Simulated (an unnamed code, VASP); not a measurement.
# Cross-check of Ge (Germanium) between VASP and the unnamed code

Aim: how closely do two programs agree when they are given the same cell, functional and k mesh? The structure shown is the end of the unnamed-code relaxation below.

Program: the unnamed code. Level of theory: plane waves, with VASP 6.6.1 beside it; r2SCAN. Results are calculated unless marked as measured.

## 1. Starting point

It takes space group R-3m (No. 166, trigonal). The conventional cell has a = 3.852 Å, b = 3.852 Å, c = 9.970 Å, α = 90.00°, β = 90.00°, γ = 120.00°. Nearest to Ge lie 4 Ge at 2.39 to 2.44 Å.

## 2. The unnamed code: relaxation, r2SCAN

The unnamed code runs on its PAW soft_1 files.

This run makes the geometry at which the two programs are then compared.

input.yaml

```yaml
crystal:
  lattice:
    - [0.0957064225, 2.819150337, 2.819150337]
    - [2.819150337, 0.0957064225, 2.819150337]
    - [2.819150337, 2.819150337, 0.0957064225]
  atoms:
    - { symbol: Ge, position: [0.5017560747, 0.5017560747, 0.5017560747] }
    - { symbol: Ge, position: [0.7482439253, 0.7482439253, 0.7482439253] }
  conventional_axes: [[-1, 1, 0], [0, -1, 1], [1, 1, 1]]
kpoints:
  mp_grid: { grid: [12, 12, 12], shift: [0.5, 0.5, 0.5] }
hamiltonian:
  xc: r2scan
  pseudopotentials: { kind: paw, paw: { folder: soft_1 } }
scf:
  occupations: { method: gaussian, width: 0.02 }
output:
  forces: true
  stress: true
  eigenvalues: true
relax:
  adjacent_minimum: "off"
  f_tol: 0.001
  max_steps: 60
  cell: { stress_tol: 0.01, fix: [a, b, angles] }
```

The run is started by

```console
dft run input.yaml --threads 4 --pin off --max-ram 10240MiB --backend cpu --events-out ev --progress --plain --runs-dir out
```

Numbers of over 12 decimals in the logs are rounded to 6 here.

What it wrote:

```text
Engine: dft, aarch64-unknown-linux-gnu
Pseudopotentials: kind: paw
Pseudopotential: Ge, paw, valence charge 14, recommended cutoff 500 eV (meta_gga), soft_1/Ge.paw
Functional definition: r2SCAN
  parameter k0 = 0.174
  parameter k1 = 0.065
  parameter a1 = 4.9479
  exchange = r2scan_x(k0 = k0, k1 = k1, a1 = a1)
  correlation = r2scan_c
Crystal: 2 atoms, lattice volume = 42.530 Å³
Basis set: ecut = 500 eV, 1051 PW (Γ), exchange–correlation on 120×120×120 points (64 copies of the dense FFT grid, shifted against one another)
Bands: 18, of which v1, the nominal top of the filled ones, is band 14 counted from 1 (13 counted from 0)
Symmetry: 12 space group operations
Space group: R-3m (ITA 166), of the structure as read, at distance tolerance 3.5e-5 Å
k-points: 182 of 1728
Non-local potential: Ge, projectors of the file, l = 0: 2, l = 1: 2, l = 2: 3, l = 3: 1
PAW form: soft (Blöchl's): semilocal exchange-correlation on the pseudo side does not see the compensation charge
PAW frozen core: Ge, regenerated for the run's functional (the file was generated under x = pbe(κ = 0.804, μ = 0.219515), c = pbe(β = 0.066725))
PAW one-centre angular grid: Ge, 590 points (default); XC on 160 Gauss nodes
Initial density: superposition of atomic densities (chi_scale 0.1, normalization cell)
Initial wavefunctions: pseudopotential atomic-orbital guess
Functional: x = r2scan, c = r2scan; τ floored in thin density (d = 2e-4 eV/Å³)
iter 1 solved again at ethr=1.88e-3 eV; its pass at ethr=3.10e-3 eV (dr2=5.26e-1 eV) is discarded
SCF iter   1: F=—  HF=-8605.660321 eV  |F-HF|=—  |Δ(HF+E_count)|=         —  Δρ=4.03e-2  dr2=5.31e-1  dr2_τ=6.25e-3  ethr=1.88e-3  ⟨swp⟩=1.0  Hψ=20251  notcnv=0
preconditioner: auto → none  [insulator: Δε(μ)=0.560 eV  Ē_g=24.646 eV  σ=0.020 eV  W_gap=1.00  n_scr=14 (ndim 8)  ℏωp=30.1 eV  f_vac=0.000  D(μ)=0.00/eV (n_scr^D=0)  ε∞_Penn≈2.5]
SCF iter   2: F=—  HF=-8605.707597 eV  |F-HF|=—  |Δ(HF+E_count)|=   4.73e-2  Δρ=2.03e-2  dr2=1.09e-1  dr2_τ=7.27e-4  ethr=1.88e-3  ⟨swp⟩=2.2  Hψ=4033  notcnv=0
SCF iter   3: F=—  HF=-8605.741438 eV  |F-HF|=—  |Δ(HF+E_count)|=   3.38e-2  Δρ=3.43e-3  dr2=2.02e-3  dr2_τ=4.86e-5  ethr=3.89e-4  ⟨swp⟩=3.2  Hψ=6595  notcnv=0
SCF iter   4: F=—  HF=-8605.739804 eV  |F-HF|=—  |Δ(HF+E_count)|=   1.63e-3  Δρ=7.06e-4  dr2=8.04e-5  dr2_τ=1.35e-6  ethr=7.20e-6  ⟨swp⟩=2.2  Hψ=6617  notcnv=0
SCF iter   5: F=—  HF=-8605.739830 eV  |F-HF|=—  |Δ(HF+E_count)|=   2.64e-5  Δρ=1.70e-4  dr2=4.55e-6  dr2_τ=1.28e-7  ethr=2.87e-7  ⟨swp⟩=2.0  Hψ=5824  notcnv=0
SCF iter   6: F=-8605.739832 eV  HF=-8605.739832 eV  |F-HF|=4.03e-9  |Δ(HF+E_count)|=   1.83e-6  Δρ=1.27e-5  dr2=3.38e-8  dr2_τ=1.25e-9  ethr=3.57e-10  ⟨swp⟩=3.8  Hψ=15076  notcnv=0
SCF 1 converged in 6 iterations: F = -8605.739832 eV  dr2 = 3.38e-8
  greatest PAW one-centre occupation: 0.998 electrons in one spin orbital (limit 2), on the Ge atom at site 1 (counted from 0), in its partial waves of l = 2
relax step   1: F+E_penalty+E_count = -8605.73983209 eV  Δ(F+E_penalty+E_count) = +0.000e0 eV  max|allowed force component| = 7.690e-2 eV/Å  Δτ_max = 0.0000 Å  P = +6.124 GPa  Ω = 42.530 Å³  fix = [a, b, alpha, beta, gamma]  reactions: a +8.984, b +8.984 GPa  (6 SCF iters, dr2 threshold 1.00e-7 eV, accepted)
[...]
relax step   2: F+E_penalty+E_count = -8605.74086664 eV  Δ(F+E_penalty+E_count) = -1.035e-3 eV  max|allowed force component| = 4.212e-3 eV/Å  Δτ_max = 0.0071 Å  P = +5.608 GPa  Ω = 42.732 Å³  energy of the carried Pulay correction = -3.105e-5 eV  fix = [a, b, alpha, beta, gamma]  reactions: a +8.486, b +8.486 GPa  (4 SCF iters, dr2 threshold 2.00e-7 eV, accepted)
[...]
relax step   3: F+E_penalty+E_count = -8605.74089282 eV  Δ(F+E_penalty+E_count) = -2.618e-5 eV  max|allowed force component| = 1.194e-3 eV/Å  Δτ_max = 0.0006 Å  P = +5.687 GPa  Ω = 42.698 Å³  energy of the carried Pulay correction = -2.584e-5 eV  fix = [a, b, alpha, beta, gamma]  reactions: a +8.540, b +8.540 GPa  (3 SCF iters, dr2 threshold 5.53e-8 eV, accepted)
[...]
relax step   4: F+E_penalty+E_count = -8605.74089362 eV  Δ(F+E_penalty+E_count) = -7.975e-7 eV  max|allowed force component| = 4.083e-5 eV/Å  Δτ_max = 0.0001 Å  P = +5.693 GPa  Ω = 42.695 Å³  energy of the carried Pulay correction = -2.536e-5 eV  fix = [a, b, alpha, beta, gamma]  reactions: a +8.539, b +8.539 GPa  (4 SCF iters, dr2 threshold 9.04e-10 eV, accepted)
[...]
relax step   5: F+E_penalty+E_count = -8605.74091783 eV  Δ(F+E_penalty+E_count) = -2.421e-5 eV  max|allowed force component| = 4.134e-5 eV/Å  Δτ_max = 0.0000 Å  P = +5.693 GPa  Ω = 42.695 Å³  fix = [a, b, alpha, beta, gamma]  reactions: a +8.539, b +8.539 GPa  stress off target by 1.08e-3 GPa on what of the cell is left free  SCF on the basis re-selected at this cell (its energy is not comparable with the rows above)  (5 SCF iters)
basis re-selected at this cell: Δ(F+E_penalty+E_count) = -2.421e-5 eV, ΔP = +0.000 GPa vs the last step (what re-selecting the basis moved, of the pressure what is left beyond the Pulay correction that the steps carried, after the strain that the cell walked since its last selection, with what the two solves' SCF thresholds leave and, on support functions, any second-order correction that the steps lacked; it is no m [...]
SCF converged after 5 iterations
Free energy (F): -8605.740918 eV
Harris-Foulkes:  -8605.740918 eV  (|F-HF|=3.64e-12)
Internal energy: -8605.740918 eV  (E = F + TS)
E sigma→0 (E₀):  -8605.740918 eV
Fermi energy:    9.568058 eV
--- Per-component energies (eV) ---
  E_band       = -299.345285
  E_kinetic    = 186.895301
  E_local      = -4416.516758  (includes V_loc(G=0)·N_el)
  E_nonlocal   = 437.356507
  E_hartree    = 2115.131340
  E_xc         = -132.738179
  E_vxc        = -138.009400  (∫ρ·V_xc dr)
  E_paw        = -4053.006497  (= ΣΔE_a)
  E_vpaw       = -606.513878  (= ΣTr[D̂ρ^β])
  E_aug_tail   = -0.000009  (compensation charges beyond the density's cutoff)
  E_vtau       = 7.180288  (kinetic-family band-sum trace: ∫τ·v_τ [+ j·A + Jᵃ·Aᵃ] dr)
  E_ewald      = -2740.691103
  E_core_change = -2.171521  (= ΣΔE_core)
  E_smearing   = -0.000000  (= −TS)
  E_closure    = -0.000000  (closes the sum)
  Σ components = -8605.740918   (vs F -8605.740918, Δ=0.00e0)
--- Forces (eV/Å), atoms counted from 1 ---
  atom   1  Ge    -0.00004134    -0.00004134    -0.00004134
  atom   2  Ge     0.00004134     0.00004134     0.00004134
  max |Σ_I F_I| component: 9.26e-18 eV/Å
--- Stress (GPa, compression-positive) ---
        5.693123      -2.846022      -2.846022
       -2.846022       5.693123      -2.846022
       -2.846022      -2.846022       5.693123
  P = ⅓ Tr σ = 5.6931 GPa (56.931 kbar)
--- Band table (eV; the first three rows and the last of 182) ---
  k-point 0: bands = [... 10 lower, -4.5970, 8.1935, 9.3170, 9.3170, 10.4105, 11.8561, 12.1664, 12.1664]
  k-point 1: bands = [... 10 lower, -4.4715, 7.3022, 8.4141, 9.2005, 10.9145, 12.2880, 12.3126, 12.8882]
  k-point 2: bands = [... 10 lower, -4.1560, 5.7470, 7.7377, 8.7904, 10.7558, 12.7724, 12.8408, 14.3797]
  k-point 181: bands = [... 10 lower, -2.4675, 0.9519, 7.1098, 7.7741, 11.1969, 13.3585, 13.7664, 17.5825]
--- Relaxed structure (4 steps of the walk, 4 accepted, 1 SCFs on fresh bases) ---
  F+E_penalty+E_count = -8605.74091783 eV   max|allowed force component| = 4.134e-5 eV/Å   (the final SCF, on the basis selected at the relaxed cell)
  cell:  # Å, volume = 42.6950 Å³
    - [0.103125, 2.826569, 2.826569]
    - [2.826569, 0.103125, 2.826569]
    - [2.826569, 2.826569, 0.103125]
  atoms:
    - { symbol: Ge, position: [0.502418, 0.502418, 0.502418] }
    - { symbol: Ge, position: [0.747582, 0.747582, 0.747582] }
```

Elapsed: 16 s, on 4 threads of Arm Neoverse V2, shared host; peak memory 0.57 GiB.

The column dr2 measures how far the density is from self-consistency, as an energy; F and HF (Harris–Foulkes) agree once it is small.

[end of part 1 of 3]

[Lines on the potential files, build, host, timing and source positions are cut from VASP's logs without a mark.]

[Logs are printed without paths, hosts, clocks, repeated set-up lines and the standing remarks that a program may print on its own settings, such as how far it seeks lower states.]

[Hosts, paths, dates, database ids (printed as entryN), source tags and the programs' standing remarks are cut or masked in the printed files.]

[VASP runs that did not converge can be left out without a line of their own.]
